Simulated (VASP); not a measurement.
Write the native input for VASP 6.6.1 that does the following.

| Item | Value |
| --- | --- |
| Task | single point |
| Functional | PBEsol |
| Potentials or basis | VASP PAW PBE potentials, release 64 (Ta_pv, O) |
| Cutoff | 520 eV |
| k mesh | 12 × 12 × 18 |
| Occupations | gaussian, width 0.15 eV |
| Spin | no spin polarisation |
| Dipole correction | no |
| Further INCAR settings | ALGO = Normal; EDIFF = 1e-06; NBANDS = 32 |

The structure of TaO2 lies in POSCAR:

```
TaO2
1.0
    4.7961253007      0.0000000000      0.0000000000
    0.0000000000      4.7961253007      0.0000000000
    0.0000000000      0.0000000000      3.0378445767
Ta O
2 4
Direct
    0.0000000000      0.0000000000      0.5000000000
    0.5000000000      0.5000000000      0.0000000000
    0.7134360097      0.2865639903      0.5000000000
    0.2865639903      0.7134360097      0.5000000000
    0.2134360097      0.2134360097      0.0000000000
    0.7865639903      0.7865639903      0.0000000000
```

This cell differs from its parent crystal: ratio of the length along z to the lengths across it x 1.1, volume and fractional coordinates fixed.

The input as run:

INCAR

```
SYSTEM = TaO2
PREC = Accurate
ENCUT = 520
EDIFF = 1E-6
ISMEAR = 0
SIGMA = 0.15
LREAL = .False.
LASPH = .True.
NELM = 80
ALGO = Normal
ISIF = 2
LWAVE = .False.
LCHARG = .True.
GGA = PS
LELF = .True.
LVHAR = .True.
NBANDS = 32
```

KPOINTS

```
regular mesh
0
Gamma
  12 12 18
  0 0 0
```

Potentials or basis: VASP PAW PBE potentials, release 64 (Ta_pv, O).

Run with:

```bash
$ cat potpaw_PBE.64/Ta_pv/POTCAR potpaw_PBE.64/O/POTCAR > POTCAR
$ mpirun -np 1 vasp_std > vasp.out
```

Results of the run:

The pressure is 2.0 GPa. The largest force is 1.205 eV/Å. The band gap on the k mesh is zero (band 23 reaches 7.37 eV, above the bottom of band 24 at 4.75 eV).

Caveat: the PAW data sets were made with another functional, which shifts forces and pressure a little; spin-orbit coupling is left out, which moves the levels of the heavy elements.

Run time: 15 min on 1 thread of Oxide Virtual Turin-like Processor (shared host), peak memory 0.51 GiB.
